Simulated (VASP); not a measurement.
# VSe2: cell size against the level of theory

How close do the usual functionals, with and without dispersion, come to the cell of VSe2? The levels: LDA, PBEsol, r2SCAN, r2SCAN + rVV10, BLYP + D3(BJ), AM05 and HSE06. LASPH is on for some levels and off for others; the table marks which. The start is a cell from a database of measured crystal structures.

Main program and level: VASP 6.6.1; LDA, spin-polarised from a ferromagnetic start (one magnetic atom a cell); plane waves and PAW (V_sv, Se), in the first sound run; inputs show where later runs differ.

**Measured values to reproduce.**

For VSe2, 1T polytype (polycrystalline, solid-state reaction, 300 K), “Signatures of the Kondo effect in VSe2” (2017, arxiv:1709.00594) gives, by powder X-ray diffraction: lattice constant a (a, hexagonal cell) 3.35844 ± 3e-05 Å [polycrystalline sample with preferred orientation; room temperature]; lattice constant c (c, hexagonal cell) 6.10141 ± 5e-05 Å [polycrystalline sample with preferred orientation; room temperature].

Report form: the programs' logs are mostly left out.

The database entry behind the starting cell differs from later determinations by our own check (c about 0.5 % long), so it need not match the best structure at ambient conditions.

## 1. The starting structure

Before any relaxation, the start is as follows. It takes space group P-3m1 (No. 164, trigonal). Conventional cell: a = 3.355 Å, b = 3.355 Å, c = 6.134 Å, α = 90.00°, β = 90.00°, γ = 120.00°. Nearest to V lie 6 Se at 2.47 Å. Nearest to Se lie 3 V at 2.47 Å. Farther neighbours and most contacts between anions are not listed.

## 2. Relaxation with LDA

The start need not lie at this functional's minimum. ISIF = 3 frees volume, shape and positions, and EDIFFG sets the threshold on forces and stress at which the search stops. LDA, the lowest rung, knows the local density alone.

Input file INCAR:

```
SYSTEM = VSe2
PREC = Accurate
ENCUT = 520
EDIFF = 1E-06
NELM = 100
ISMEAR = -1
SIGMA = 0.05
LREAL = .FALSE.
ALGO = Normal
GGA = CA
NBANDS = 20
ISPIN = 2
MAGMOM = 2 0 0
LMAXMIX = 4
LORBIT = 11
LWAVE = .FALSE.
LCHARG = .FALSE.
KPAR = 4
IBRION = 2
NSW = 60
ISIF = 3
EDIFFG = -0.01
```

Input file POSCAR:

```
VSe2
1.0
    3.3550000000      0.0000000000      0.0000000000
   -1.6775000000      2.9055152297      0.0000000000
    0.0000000000      0.0000000000      6.1340000000
V Se
1 2
Direct
    0.0000000000      0.0000000000      0.0000000000
    0.3333333333      0.6666666667      0.2500000000
    0.6666666667      0.3333333333      0.7500000000
```

Input file KPOINTS:

```
Automatic mesh
0
Gamma
9 9 5
0 0 0
```

Potentials, in the order of the species: V_sv and Se (PBE family, release 64).

On the command line:

```
mpirun -np 4 vasp_std
```

It took 1.9 min on 4 MPI ranks of Intel Xeon 6975P-C (Granite Rapids), shared host; peak memory 1 GiB.

The moments of the start collapse, so the state is non-magnetic; other starts or orders were not tried. The k-mesh is coarse for a metal. The bonds form layers, held to each other by dispersion, which LDA lacks; its overbinding stands in for it by accident. The PAW data sets were made with PBE, though LDA sets exist; this is a small mismatch. After so large a change of volume the plane waves of the start cell no longer fit, so the final stress carries a basis-set error. The run keeps the 12 symmetry operations of its start, so it cannot find a distortion of lower symmetry.

Step by step:

```
step  energy less that of the first step (eV)  largest force (eV/Å)  pressure (GPa)  volume (Å³)
   1                                   0.0000                0.0248           -4.52        59.79
   2                                  -0.0285                0.8481            4.26        55.05
   3                                  -0.0497                0.4861            0.48        56.85
   4                                  -0.0691                0.1266           -0.03        56.27
   5                                  -0.0693                0.0821           -0.08        56.20
   6                                  -0.0706                0.0675           -0.17        56.12
   7                                  -0.0735                0.0239           -0.46        55.87
   8                                  -0.0756                0.0627           -0.95        55.36
   9                                  -0.0762                0.0443           -0.74        55.20
  10                                  -0.0769                0.0064           -0.18        54.76
  11                                  -0.0769                0.0055           -0.14        54.76
  12                                  -0.0771                0.0027           -0.04        54.73
  13                                  -0.0771                0.0030            0.10        54.69
  14                                  -0.0772                0.0002            0.00        54.71
```

```
conventional cell, symmetrised  before  after  change
                         a (Å)   3.355  3.257  -2.9 %
                         b (Å)   3.355  3.257  -2.9 %
                         c (Å)   6.134  5.957  -2.9 %
              volume (Å³/atom)   19.93  18.24  -8.5 %
```

The atoms that moved most (Å, as changes of fractional coordinates times the final cell):

```
atom     dx     dy      dz  length
 Se2  0.000  0.000   0.070   0.070
 Se3  0.000  0.000  -0.070   0.070
```

Final coordinates:

```xyz
3
Lattice="3.2565 0.0000 0.0000 -1.6283 2.8202 0.0000 0.0000 0.0000 5.9568" Properties=species:S:1:pos:R:3 pbc="T T T"
V     0.0000    0.0000    0.0000
Se    0.0000    1.8802    1.5590
Se    1.6283    0.9401    4.3978
```

This step gave:

- electrons: 25
- bands: 20
- irreducible k-points: 50
- symmetry operations: 12
- free energy (TOTEN): -20.53 eV
- energy at zero smearing: -20.52 eV
- Fermi energy: 6.197 eV
- pressure: -0.002826 GPa
- metallic: yes
- SCF cycles over all ionic steps: 114

The spin moment in the PAW sphere vanishes on all atoms.

It ends with forces under 0.001 eV/Å and a pressure of 0.00 GPa. The volume lies -8.5 % from that of the database's start, which holds the thermal and zero-point expansion of its experiment. LDA is known to overbind. The conventional cell has a = 3.257 and c = 5.957 Å. The moments are lost on the way, which shrinks a magnet's cell; a magnetic solution may have been missed.

## 3. Relaxation with PBEsol

This step: PBEsol, spin-polarised from a ferromagnetic start (one magnetic atom a cell); plane waves and PAW (V_sv, Se) (VASP 6.6.1).

PBEsol restores the gradient expansion of exchange and is tuned for the cells of solids.

INCAR: that of step 2 with these lines changed.

```diff
@@ -9,3 +9,3 @@
 ALGO = Normal
-GGA = CA
+GGA = PS
 NBANDS = 20
```

POSCAR is that of step 2.

KPOINTS is that of step 2.

On the command line:

```
mpirun -np 4 vasp_std
```

The job ended after 2.3 min (4 MPI ranks; peak memory 1.2 GiB).

The bonds form layers, held to each other by dispersion, which PBEsol lacks, so the spacing between them is unreliable. LASPH is off, so gradient terms of the non-spherical density inside the spheres are left out; for open d or f shells this can shift gaps and moments. The PAW data sets were made with PBE, which is usual practice but a small mismatch for other functionals.

The steps of the relaxation:

```
step  energy less that of the first step (eV)  largest force (eV/Å)  pressure (GPa)  volume (Å³)
   1                                   0.0000                0.1653           -1.46        59.79
   2                                  -0.0232                0.2124            0.11        58.22
   3                                  -0.0261                0.2303            1.14        57.32
   4                                  -0.0263                0.2246            0.87        57.51
   5                                  -0.0265                0.1693           -0.94        57.94
   6                                  -0.0294                0.0218           -0.08        57.72
   7                                  -0.0294                0.0256           -0.07        57.72
   8                                  -0.0295                0.0240            0.00        57.66
   9                                  -0.0298                0.0212            0.07        57.48
  10                                  -0.0299                0.0147            0.27        57.11
  11                                  -0.0299                0.0171            0.21        57.22
  12                                  -0.0299                0.0100            0.16        57.21
  13                                  -0.0300                0.0109            0.01        57.21
  14                                  -0.0301                0.0211           -0.05        57.21
  15                                  -0.0301                0.0160           -0.03        57.19
  16                                  -0.0301                0.0005           -0.02        57.15
```

```
conventional cell, symmetrised  before  after  change
                         a (Å)   3.355  3.277  -2.3 %
                         b (Å)   3.355  3.277  -2.3 %
                         c (Å)   6.134  6.145  +0.2 %
              volume (Å³/atom)   19.93  19.05  -4.4 %
```

The atoms that moved most (Å, as changes of fractional coordinates times the final cell):

```
atom     dx     dy      dz  length
 Se3  0.000  0.000  -0.036   0.036
 Se2  0.000  0.000   0.036   0.036
```

Final coordinates:

```xyz
3
Lattice="3.2771 0.0000 0.0000 -1.6386 2.8381 0.0000 0.0000 0.0000 6.1446" Properties=species:S:1:pos:R:3 pbc="T T T"
V     0.0000    0.0000    0.0000
Se    0.0000    1.8921    1.5718
Se    1.6386    0.9460    4.5728
```

This step gave:

- free energy (TOTEN): -19.52 eV
- energy at zero smearing: -19.50 eV
- Fermi energy: 5.850 eV
- pressure: -0.01721 GPa
- moment of the cell, from the last line of the log: 0.0074 μB
- SCF cycles over all ionic steps: 129

It ends at 19.05 Å³/atom, -4.4 % from the start, with -0.02 GPa left. The conventional cell has a = 3.277 and c = 6.145 Å. The moments are lost on the way, which shrinks a magnet's cell; a magnetic solution may have been missed.

## 4. Relaxation with r2SCAN

This step: r2SCAN, spin-polarised from a ferromagnetic start (one magnetic atom a cell); plane waves and PAW (V_sv, Se) (VASP 6.6.1).

r2SCAN adds the kinetic-energy density, costs more than a GGA and is run with LASPH.

INCAR: that of step 3 with these lines changed.

```diff
@@ -9,3 +9,4 @@
 ALGO = Normal
-GGA = PS
+METAGGA = R2SCAN
+LASPH = .TRUE.
 NBANDS = 20
```

POSCAR is that of step 3.

KPOINTS is that of step 3.

On the command line:

```
mpirun -np 4 vasp_std
```

Wall time 11 min (4 MPI ranks); peak memory 1.2 GiB; 44 min of CPU time.

The cell holds one magnetic atom, so no antiferromagnetic order fits into it. The bonds form layers, held to each other by dispersion, which r2SCAN holds only at short range, so the spacing between them may come out too wide.

Step by step:

```
step  energy less that of the first step (eV)  largest force (eV/Å)  pressure (GPa)  volume (Å³)
   1                                   0.0000                0.1806            4.01        59.79
   2                                  -0.0119                0.5722           -2.71        64.22
   3                                  -0.0310                0.2612            0.01        62.22
   4                                  -0.0374                0.1468            0.02        62.64
   5                                  -0.0387                0.0665            0.00        62.93
   6                                  -0.0396                0.0382            0.17        62.95
   7                                  -0.0408                0.0421            0.66        63.03
   8                                  -0.0411                0.0351            0.60        63.11
   9                                  -0.0421                0.0157            0.43        63.36
  10                                  -0.0432                0.0237            0.12        63.86
  11                                  -0.0428                0.1032           -0.49        64.85
  12                                  -0.0434                0.0516           -0.10        64.22
  13                                  -0.0434                0.0530           -0.12        64.25
  14                                  -0.0436                0.0426           -0.09        64.32
  15                                  -0.0438                0.0082            0.03        64.53
```

```
conventional cell, symmetrised  before  after  change
                         a (Å)   3.355  3.423  +2.0 %
                         b (Å)   3.355  3.423  +2.0 %
                         c (Å)   6.134  6.359  +3.7 %
              volume (Å³/atom)   19.93  21.51  +7.9 %
```

The atoms that moved most (Å, as changes of fractional coordinates times the final cell):

```
atom     dx     dy      dz  length
 Se3  0.000  0.000   0.059   0.059
 Se2  0.000  0.000  -0.059   0.059
```

Final coordinates:

```
V Se
1.0
     3.42328    0.00000    0.00000
    -1.71164    2.96465    0.00000
     0.00000    0.00000    6.35855
V Se
1 2
Direct
  0.00000 0.00000 0.00000
  0.33333 0.66667 0.24076
  0.66667 0.33333 0.75924
```

It ends at 21.51 Å³/atom, +7.9 % from the start, with 0.03 GPa left. The conventional cell has a = 3.423 and c = 6.359 Å. The largest moment is 1.33 μB.

## 5. Relaxation with r2SCAN + rVV10

This step: r2SCAN with rVV10, spin-polarised from a ferromagnetic start (one magnetic atom a cell); plane waves and PAW (V_sv, Se) (VASP 6.6.1).

LUSE_VDW switches on a nonlocal correlation term for dispersion.

INCAR: that of step 4 with these lines changed.

```diff
@@ -10,2 +10,6 @@
 METAGGA = R2SCAN
+LUSE_VDW = .TRUE.
+IVDW_NL = 2
+BPARAM = 11.95
+CPARAM = 0.0093
 LASPH = .TRUE.
```

POSCAR is that of step 4.

KPOINTS is that of step 4.

On the command line:

```
mpirun -np 4 vasp_std
```

Wall time 9.8 min (4 MPI ranks); peak memory 1.8 GiB; 39 min of CPU time.

Step by step:

```
step  energy less that of the first step (eV)  largest force (eV/Å)  pressure (GPa)  volume (Å³)
   1                                   0.0000                0.2274            3.06        59.79
   2                                  -0.0054                0.4045           -2.40        63.14
   3                                  -0.0188                0.1311           -0.02        61.59
   4                                  -0.0219                0.0529           -0.06        61.80
   5                                  -0.0224                0.0094           -0.07        61.92
   6                                  -0.0224                0.0069           -0.07        61.93
   7                                  -0.0224                0.0103            0.06        61.84
   8                                  -0.0224                0.0008           -0.02        61.89
```

```
conventional cell, symmetrised  before  after  change
                         a (Å)   3.355  3.414  +1.8 %
                         b (Å)   3.355  3.414  +1.8 %
                         c (Å)   6.134  6.130  -0.1 %
              volume (Å³/atom)   19.93  20.63  +3.5 %
```

The relaxed structure:

```cif
data_structure
_symmetry_space_group_name_H-M 'P 1'
_symmetry_Int_Tables_number 1
_cell_length_a 3.4143
_cell_length_b 3.4143
_cell_length_c 6.1303
_cell_angle_alpha 90.000
_cell_angle_beta 90.000
_cell_angle_gamma 120.000
_cell_volume 61.89
loop_
_atom_site_label
_atom_site_type_symbol
_atom_site_fract_x
_atom_site_fract_y
_atom_site_fract_z
_atom_site_occupancy
V1 V 0.00000 0.00000 0.00000 1
Se2 Se 0.33333 0.66667 0.24968 1
Se3 Se 0.66667 0.33333 0.75032 1
```

It ends at 20.63 Å³/atom, +3.5 % from the start, with -0.02 GPa left. The conventional cell has a = 3.414 and c = 6.130 Å. The largest moment is 1.32 μB. Against plain r2SCAN, the dispersion term moves a by -0.3 % and c by -3.6 %.

## 6. Relaxation with BLYP + D3(BJ)

This step: BLYP with D3(BJ), spin-polarised from a ferromagnetic start (one magnetic atom a cell); plane waves and PAW (V_sv, Se) (VASP 6.6.1).

BLYP comes from molecular chemistry and underbinds dense solids. A dispersion term adds the long-range attraction that semilocal functionals lack. D3 with Becke-Johnson damping keeps a finite attraction at short range.

INCAR: that of step 5 with these lines changed.

```diff
@@ -9,8 +9,12 @@
 ALGO = Normal
-METAGGA = R2SCAN
-LUSE_VDW = .TRUE.
-IVDW_NL = 2
-BPARAM = 11.95
-CPARAM = 0.0093
-LASPH = .TRUE.
+GGA = B5
+ALDAX = 1
+AGGAX = 1
+AGGAC = 1
+ALDAC = 0
+IVDW = 12
+VDW_S6 = 1
+VDW_S8 = 2.6996
+VDW_A1 = 0.4298
+VDW_A2 = 4.2359
 NBANDS = 20
```

POSCAR is that of step 5.

KPOINTS is that of step 5.

On the command line:

```
mpirun -np 4 vasp_std
```

Elapsed: 2.6 min, on 4 MPI ranks; peak memory 1.2 GiB; 11 min of CPU time.

It ends at 18.87 Å³/atom, -5.3 % from the start, with -0.02 GPa left. The conventional cell has a = 3.356 and c = 5.805 Å. The largest moment is 0.69 μB.

## 7. Relaxation with AM05

This step: AM05, spin-polarised from a ferromagnetic start (one magnetic atom a cell); plane waves and PAW (V_sv, Se) (VASP 6.6.1).

AM05 is built from the electron gas and the surface model, and does well on lattice constants.

INCAR: that of step 6 with these lines changed.

```diff
@@ -9,12 +9,3 @@
 ALGO = Normal
-GGA = B5
-ALDAX = 1
-AGGAX = 1
-AGGAC = 1
-ALDAC = 0
-IVDW = 12
-VDW_S6 = 1
-VDW_S8 = 2.6996
-VDW_A1 = 0.4298
-VDW_A2 = 4.2359
+GGA = AM
 NBANDS = 20
```

POSCAR is that of step 6.

KPOINTS is that of step 6.

On the command line:

```
mpirun -np 4 vasp_std
```

It took 3.5 min on 4 MPI ranks; peak memory 1.2 GiB.

The bonds form layers, held to each other by dispersion, which AM05 lacks, so the spacing between them is unreliable.

It ends at 19.85 Å³/atom, -0.4 % from the start, with 0.01 GPa left. The conventional cell has a = 3.265 and c = 6.451 Å. The moments are lost on the way, which shrinks a magnet's cell; a magnetic solution may have been missed.

(Continued in part 2 of 2.)

[Lines on the potential files, build, host, timing and source positions are cut from VASP's logs without a mark.]

[Logs are printed without paths, hosts, clocks, repeated set-up lines and the standing remarks that a program may print on its own settings, such as how far it seeks lower states.]

[Hosts, paths, dates, database ids (printed as entryN), source tags and the programs' standing remarks are cut or masked in the printed files.]

[A measured line is paired with the nearest computed mode of its activity, which favours agreement.]

[In band tables of VASP the shares of atoms and orbitals are scaled to a sum of 1 inside the atoms' spheres.]
